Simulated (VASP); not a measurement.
# Cu3Pd (Pm-3m) in VASP: relaxation of cell and atoms with PBEsol

Aim: the relaxation of cell and atoms of Cu3Pd with PBEsol.

All numbers are computed with VASP 6.6.1; they aren't measurements. Logs are shortened: lines on timing, memory, paths and dates and some standing lists are left out, and cuts for length are marked.

## Step 1: The cell of the first run

It takes space group Pm-3m (No. 221, cubic). The conventional cell has a = 3.690 Å, b = 3.690 Å, c = 3.690 Å, α = 90.00°, β = 90.00°, γ = 90.00°. Cu (site symmetry 4/mmm) has 8 Cu at 2.61 Å and 4 Pd at 2.61 Å within 3.4 Å. Pd (site symmetry m-3m) has 12 Cu at 2.61 Å within 3.4 Å.

## Step 2: Relaxation of cell and atoms, PBEsol

The input, INCAR:

```
SYSTEM = Cu3Pd
ALGO     = Fast           ! electronic algorithm
EDIFF    = 1E-6           ! SCF threshold, eV
EDIFFG   = -0.005         ! ionic threshold
ENCUT    = 600            ! plane-wave cutoff, eV
GGA      = PS             ! functional
IBRION   = 2              ! ionic algorithm
ISIF     = 3              ! what is computed and relaxed
ISMEAR   = 0              ! smearing method
LASPH    = .True.         ! aspherical terms in the spheres
LCHARG   = .False.        ! write CHGCAR
LREAL    = .False.        ! projectors in reciprocal space
LWAVE    = .False.        ! write WAVECAR
NELM     = 80             ! most SCF steps
NSW      = 100            ! ionic steps
PREC     = Accurate       ! precision mode
SIGMA    = 0.1            ! smearing width, eV
```

The input, KPOINTS:

```
k-points
0
Gamma
  12 12 12
  0 0 0
```

The input, POSCAR:

```
Cu3Pd
1.0
    3.6900000000      0.0000000000      0.0000000000
    0.0000000000      3.6900000000      0.0000000000
    0.0000000000      0.0000000000      3.6900000000
Cu Pd
3 1
Direct
    0.0000000000      0.5000000000      0.5000000000
    0.5000000000      0.0000000000      0.5000000000
    0.5000000000      0.5000000000      0.0000000000
    0.0000000000      0.0000000000      0.0000000000
```

Potentials or basis: VASP PAW PBE potentials, release 64 (Cu, Pd).

Run with:

```sh
cat potpaw_PBE.64/Cu/POTCAR potpaw_PBE.64/Pd/POTCAR > POTCAR
mpirun -np 1 vasp_std > vasp.out
```

OUTCAR:

```text
SYSTEM = Cu3Pd
   EDIFF = 1E-6
   EDIFFG = -0.005
   ENCUT = 600
   GGA = PS
   IBRION = 2
   ISIF = 3
   ISMEAR = 0
   LASPH = .True.
   LREAL = .False.
   NELM = 80
   NSW = 100
   PREC = Accurate

 ion  position               nearest neighbor table
   1  0.000  0.500  0.500-   2 2.61   3 2.61   4 2.61   3 2.61   4 2.61   2 2.61   4 2.61   4 2.61
                             2 2.61   3 2.61   3 2.61   2 2.61
   2  0.500  0.000  0.500-   1 2.61   3 2.61   4 2.61   3 2.61   4 2.61   1 2.61   3 2.61   3 2.61
                             1 2.61   4 2.61   4 2.61   1 2.61
   3  0.500  0.500  0.000-   1 2.61   2 2.61   4 2.61   1 2.61   2 2.61   2 2.61   4 2.61   2 2.61
                             1 2.61   4 2.61   1 2.61   4 2.61
   4  0.000  0.000  0.000-   1 2.61   2 2.61   3 2.61   1 2.61   2 2.61   1 2.61   3 2.61   1 2.61
                             2 2.61   3 2.61   2 2.61   3 2.61

  LATTYP: Found a simple cubic cell.
 ALAT       =     3.6900000000

  Lattice vectors:

 A1 = (   3.6900000000,   0.0000000000,   0.0000000000)
 A2 = (   0.0000000000,   3.6900000000,   0.0000000000)
 A3 = (   0.0000000000,   0.0000000000,   3.6900000000)

Analysis of symmetry for initial positions (statically):
=====================================================================
 Subroutine PRICEL returns:
 Original cell was already a primitive cell.

 Routine SETGRP: Setting up the symmetry group for a
 simple cubic supercell.

 Subroutine GETGRP returns: Found 48 space group operations
 (whereof 48 operations were pure point group operations)
 out of a pool of 48 trial point group operations.

The static configuration has the point symmetry O_h .

Analysis of symmetry for dynamics (positions and initial velocities):
=====================================================================
 Subroutine PRICEL returns:
 Original cell was already a primitive cell.

 Routine SETGRP: Setting up the symmetry group for a
 simple cubic supercell.

 Subroutine GETGRP returns: Found 48 space group operations
 (whereof 48 operations were pure point group operations)
 out of a pool of 48 trial point group operations.

The dynamic configuration has the point symmetry O_h .

 Subroutine INISYM returns: Found 48 space group operations
 (whereof 48 operations are pure point group operations),
 and found     1 'primitive' translations

----------------------------------------------------------------------------------------

                                     Primitive cell

  volume of cell :      50.2434

  direct lattice vectors                    reciprocal lattice vectors
     3.690000000  0.000000000  0.000000000     0.271002710  0.000000000  0.000000000
     0.000000000  3.690000000  0.000000000     0.000000000  0.271002710  0.000000000
     0.000000000  0.000000000  3.690000000     0.000000000  0.000000000  0.271002710

  length of vectors
     3.690000000  3.690000000  3.690000000     0.271002710  0.271002710  0.271002710

  position of ions in fractional coordinates (direct lattice)
     0.000000000  0.500000000  0.500000000
     0.500000000  0.000000000  0.500000000
     0.500000000  0.500000000  0.000000000
     0.000000000  0.000000000  0.000000000

  ion indices of the primitive-cell ions
   primitive index   ion index
                 1           1
                 2           2
                 3           3
                 4           4

----------------------------------------------------------------------------------------

 KPOINTS: k-points

Automatic generation of k-mesh.
 Grid dimensions read from file:
 generate k-points for:   12   12   12

 Generating k-lattice:

  Cartesian coordinates                     Fractional coordinates (reciprocal lattice)
     0.022583559  0.000000000  0.000000000     0.083333333  0.000000000  0.000000000
     0.000000000  0.022583559  0.000000000     0.000000000  0.083333333  0.000000000
     0.000000000  0.000000000  0.022583559     0.000000000  0.000000000  0.083333333

  Length of vectors
     0.022583559  0.022583559  0.022583559

  Shift w.r.t. Gamma in fractional coordinates (k-lattice)
     0.000000000  0.000000000  0.000000000

 Subroutine IBZKPT returns following result:
 ===========================================

 Found     84 irreducible k-points:

 Following reciprocal coordinates:
            Coordinates               Weight
  0.000000  0.000000  0.000000      1.000000
  0.083333  0.000000  0.000000      6.000000
  0.166667  0.000000  0.000000      6.000000
  0.250000  0.000000  0.000000      6.000000
  0.333333  0.000000  0.000000      6.000000
  0.416667  0.000000  0.000000      6.000000
[... 16 lines left out ...]
  0.333333  0.333333  0.000000     12.000000
  0.416667  0.333333  0.000000     24.000000
 [... further k-points ...]
   k-points           NKPTS =     84   k-points in BZ     NKDIM =     84   number of bands    NBANDS=     25
   number of dos      NEDOS =    301   number of ions     NIONS =      4
   total plane-waves  NPLWV =  27000
   dimension x,y,z NGX =    30 NGY =   30 NGZ =   30
   dimension x,y,z NGXF=    60 NGYF=   60 NGZF=   60
   ions per type =               3   1
   NGX,Y,Z   is equivalent  to a cutoff of  13.52, 13.52, 13.52 a.u.
   NGXF,Y,Z  is equivalent  to a cutoff of  27.03, 27.03, 27.03 a.u.
 SYSTEM =  Cu3Pd
   PREC   = accura    normal or accurate (medium, high low for compatibility)
   ISTART =      0    job   : 0-new  1-cont  2-samecut
   ICHARG =      2    charge: 1-file 2-atom 10-const
   ISPIN  =      1    spin polarized calculation?
   LNONCOLLINEAR =      F non collinear calculations
   LSORBIT =      F    spin-orbit coupling
   LASPH  =      T    aspherical Exc in radial PAW
   ENCUT  =  600.0 eV  44.10 Ry    6.64 a.u.   7.37  7.37  7.37*2*pi/ulx,y,z
   NELM   =     80;   NELMIN=  2; NELMDL= -5     # of ELM steps
   EDIFF  = 0.1E-05   stopping-criterion for ELM
   LREAL  =      F    real-space projection
   EDIFFG = -.5E-02   stopping-criterion for IOM
   NSW    =    100    number of steps for IOM
   IBRION =      2    ionic relax: 0-MD 1-quasi-New 2-CG
   NFREE  =      1    steps in history (QN), initial steepest desc. (CG)
   ISIF   =      3    stress and relaxation
   ISYM   =      2    0-nonsym 1-usesym 2-fastsym
   POTIM  = 0.5000    time-step for ionic-motion
   TEBEG  =    0.0;   TEEND  =   0.0 temperature during run
   PSTRESS=    0.0 pullay stress
   NELECT =      43.0000    total number of electrons
   NUPDOWN=      -1.0000    fix difference up-down
   EMIN   =  10.00;   EMAX   =-10.00  energy-range for DOS
   EFERMI =   0.00;   METHOD = LEGACY
   ISMEAR =     0;   SIGMA  =   0.10  broadening in eV -4-tet -1-fermi 0-gaus
   EFERMI_NEDOS =   21; number of points for ismear=-14 and -15
   IALGO  =     68    algorithm
   IMIX   =      4    mixing-type and parameters
     AMIX     =   0.40;   BMIX     =  1.00
     AMIX_MAG =   1.60;   BMIX_MAG =  1.00
  volume/ion in A,a.u.               =      12.56        84.76
  Fermi-wavevector in a.u.,A,eV,Ry     =   1.554311  2.937222 32.870084  2.415883
  Thomas-Fermi vector in A             =   2.658416
   LORBIT       =      0    0 simple, 1 ext, 2 COOP (PROOUT), +10 PAW based schemes
   GGA     = PS    functional components
   LHFCALC =     F    Hartree Fock is set to
   AEXX    =    0.0000 exact exchange contribution
   IVDW    =     0    specifies the selected vdW correction
   LEPSILON=     F    determine dielectric tensor
   LRPA    =     F    only Hartree local field effects (RPA)
 conjugate gradient relaxation of ions
 non-spin polarized calculation
 RMM-DIIS sequential band-by-band and
 Gauss-broadening in eV      SIGMA  =   0.10
  energy-cutoff  :      600.00
  volume of cell :       50.24
 maximum number of plane-waves:      1743
 NGX is ok and might be reduce to    30
   NGX = 15   NGY = 15   NGZ = 15

--------------------------------------- Ionic step        1  -------------------------------------------

 number of electron      43.0000039 magnetization

 Free energy of the ion-electron system (eV)
  ---------------------------------------------------
  ext. energy  EPLUGINS =         0.00000000
  ---------------------------------------------------
  free energy    TOTEN  =       -19.26794371 eV

  energy without entropy =      -19.26113320  energy(sigma->0) =      -19.26453846

------------------------ aborting loop because EDIFF is reached ----------------------------------------

  FORCE on cell =-STRESS in cart. coord.  units (eV):
  Direction    XX          YY          ZZ          XY          YZ          ZX
  --------------------------------------------------------------------------------------
  -------------------------------------------------------------------------------------
  Total       -1.3936329     -1.3936329     -1.3936329      0.0000000      0.0000000     -0.0000000
  in kB      -44.4405960    -44.4405960    -44.4405960      0.0000000      0.0000000     -0.0000000
  external PRESSURE =     -44.4405960 kB  Pullay stress =       0.0000000 kB
[... 95 lines left out ...]
  FREE ENERGIE OF THE ION-ELECTRON SYSTEM (eV)
  ---------------------------------------------------
  free  energy   TOTEN  =       -19.2867569845 eV

  energy  without entropy=      -19.2802971679  energy(sigma->0) =      -19.28352708

[... ionic steps 4 to 9 ...]

--------------------------------------- Ionic step       10  -------------------------------------------

 number of electron      42.9999991 magnetization

------------------------ aborting loop because EDIFF is reached ----------------------------------------
[... 71 lines left out ...]
--------------------------------------- Ionic step       12  -------------------------------------------

 number of electron      42.9999990 magnetization

 Free energy of the ion-electron system (eV)
  ---------------------------------------------------
  ext. energy  EPLUGINS =         0.00000000
  ---------------------------------------------------
  free energy    TOTEN  =       -19.28676605 eV

  energy without entropy =      -19.28032114  energy(sigma->0) =      -19.28354360

 E-fermi :   8.2465     XC(G=0): -13.1884

 val. band max:        8.2427051670   @ k =   0.4167   0.3333   0.0833
 cond. band min:       8.2658052918   @ k =   0.5000   0.5000   0.2500
 fundamental gap:      0.0231001248
 Fermi energy:         8.2465020369

 k-point     1 :       0.0000    0.0000    0.0000
  band No.  band energies     occupation
      1      -0.5726      2.00000
      2       2.9522      2.00000
      3       2.9522      2.00000
      4       3.7177      2.00000
      5       3.7177      2.00000
      6       3.7177      2.00000
[... 661 lines left out ...]
     24      11.5646      0.00000
     25      16.1292      0.00000

 [... further k-points ...]

------------------------ aborting loop because EDIFF is reached ----------------------------------------

  FORCE on cell =-STRESS in cart. coord.  units (eV):
  Direction    XX          YY          ZZ          XY          YZ          ZX
  --------------------------------------------------------------------------------------
  -------------------------------------------------------------------------------------
  Total       -0.0188140     -0.0188140     -0.0188140      0.0000000      0.0000000      0.0000000
  in kB       -0.6165900     -0.6165900     -0.6165900      0.0000000      0.0000000      0.0000000
  external PRESSURE =      -0.6165900 kB  Pullay stress =       0.0000000 kB
[... 19 lines left out ...]
  FREE ENERGIE OF THE ION-ELECTRON SYSTEM (eV)
  ---------------------------------------------------
  free  energy   TOTEN  =       -19.2867660515 eV

  energy  without entropy=      -19.2803211405  energy(sigma->0) =      -19.28354360

 reached required accuracy - stopping structural energy minimisation
```

Wall time 19 min (1 thread of Intel Xeon Platinum 8259CL at 2.50GHz (Skylake/Cascade Lake), shared host); peak memory 0.26 GiB.

Results:

* Free energy: -19.2868 eV
* Relaxed volume: 12.22 Å³/atom
* Relaxed cell: a = 3.656 Å, b = 3.656 Å, c = 3.656 Å, α = 90.00°, β = 90.00°, γ = 90.00°
* Space group after relaxing (to 0.1 Å): Pm-3m (No. 221)
* Energy gained by relaxing: 4.7 meV/atom
* Ionic steps: 12
* Pressure after relaxing: -0.1 GPa
* Band gap on the k mesh: zero (an odd number of electrons rules out a gap without spin polarisation)

The path:
```csv
step,energy change (eV),largest force (eV/Å),pressure (GPa),volume (Å³)
1,0.0000,0.0000,-4.44,50.24
2,-0.0031,0.0000,4.03,47.75
3,-0.0188,0.0000,-0.12,48.94
4,-0.0188,0.0000,-0.19,48.91
5,-0.0150,0.0000,2.24,48.33
6,-0.0188,0.0000,-0.09,48.86
7,-0.0187,0.0000,0.11,48.82
8,-0.0188,0.0000,0.10,48.88
9,-0.0186,0.0000,-0.27,49.04
10,-0.0188,0.0000,-0.17,48.92
11,-0.0188,0.0000,-0.10,48.90
12,-0.0188,0.0000,-0.06,48.89
```

Final structure:
```xyz
4
Lattice="3.6565 0.0000 0.0000 0.0000 3.6565 0.0000 0.0000 0.0000 3.6565" Properties=species:S:1:pos:R:3 pbc="T T T"
Cu    0.0000    1.8282    1.8282
Cu    1.8282    0.0000    1.8282
Cu    1.8282    1.8282    0.0000
Pd    0.0000    0.0000    0.0000
```

Levels at points of the mesh, in eV from the Fermi level:
| k point | band 18 | band 19 | band 20 | band 21 | band 22 | band 23 | band 24 | band 25 |
| --- | --- | --- | --- | --- | --- | --- | --- | --- |
| (0.00, 0.00, 0.00) | -0.82 | -0.38 | -0.38 | -0.38 | 2.07 | 2.07 | 2.07 | 8.45 |
| (0.50, 0.00, 0.00) | -1.62 | -1.52 | -1.19 | -1.19 | -0.41 | 7.10 | 7.10 | 7.31 |
| (0.50, 0.50, 0.00) | -1.88 | -1.61 | -1.61 | 0.06 | 0.06 | 1.16 | 1.30 | 9.46 |
| (0.50, 0.50, 0.50) | -0.88 | -0.88 | -0.73 | -0.73 | -0.20 | -0.20 | -0.20 | 5.08 |

Caveat: the PAW data sets were made with another functional, which shifts forces and pressure a little.
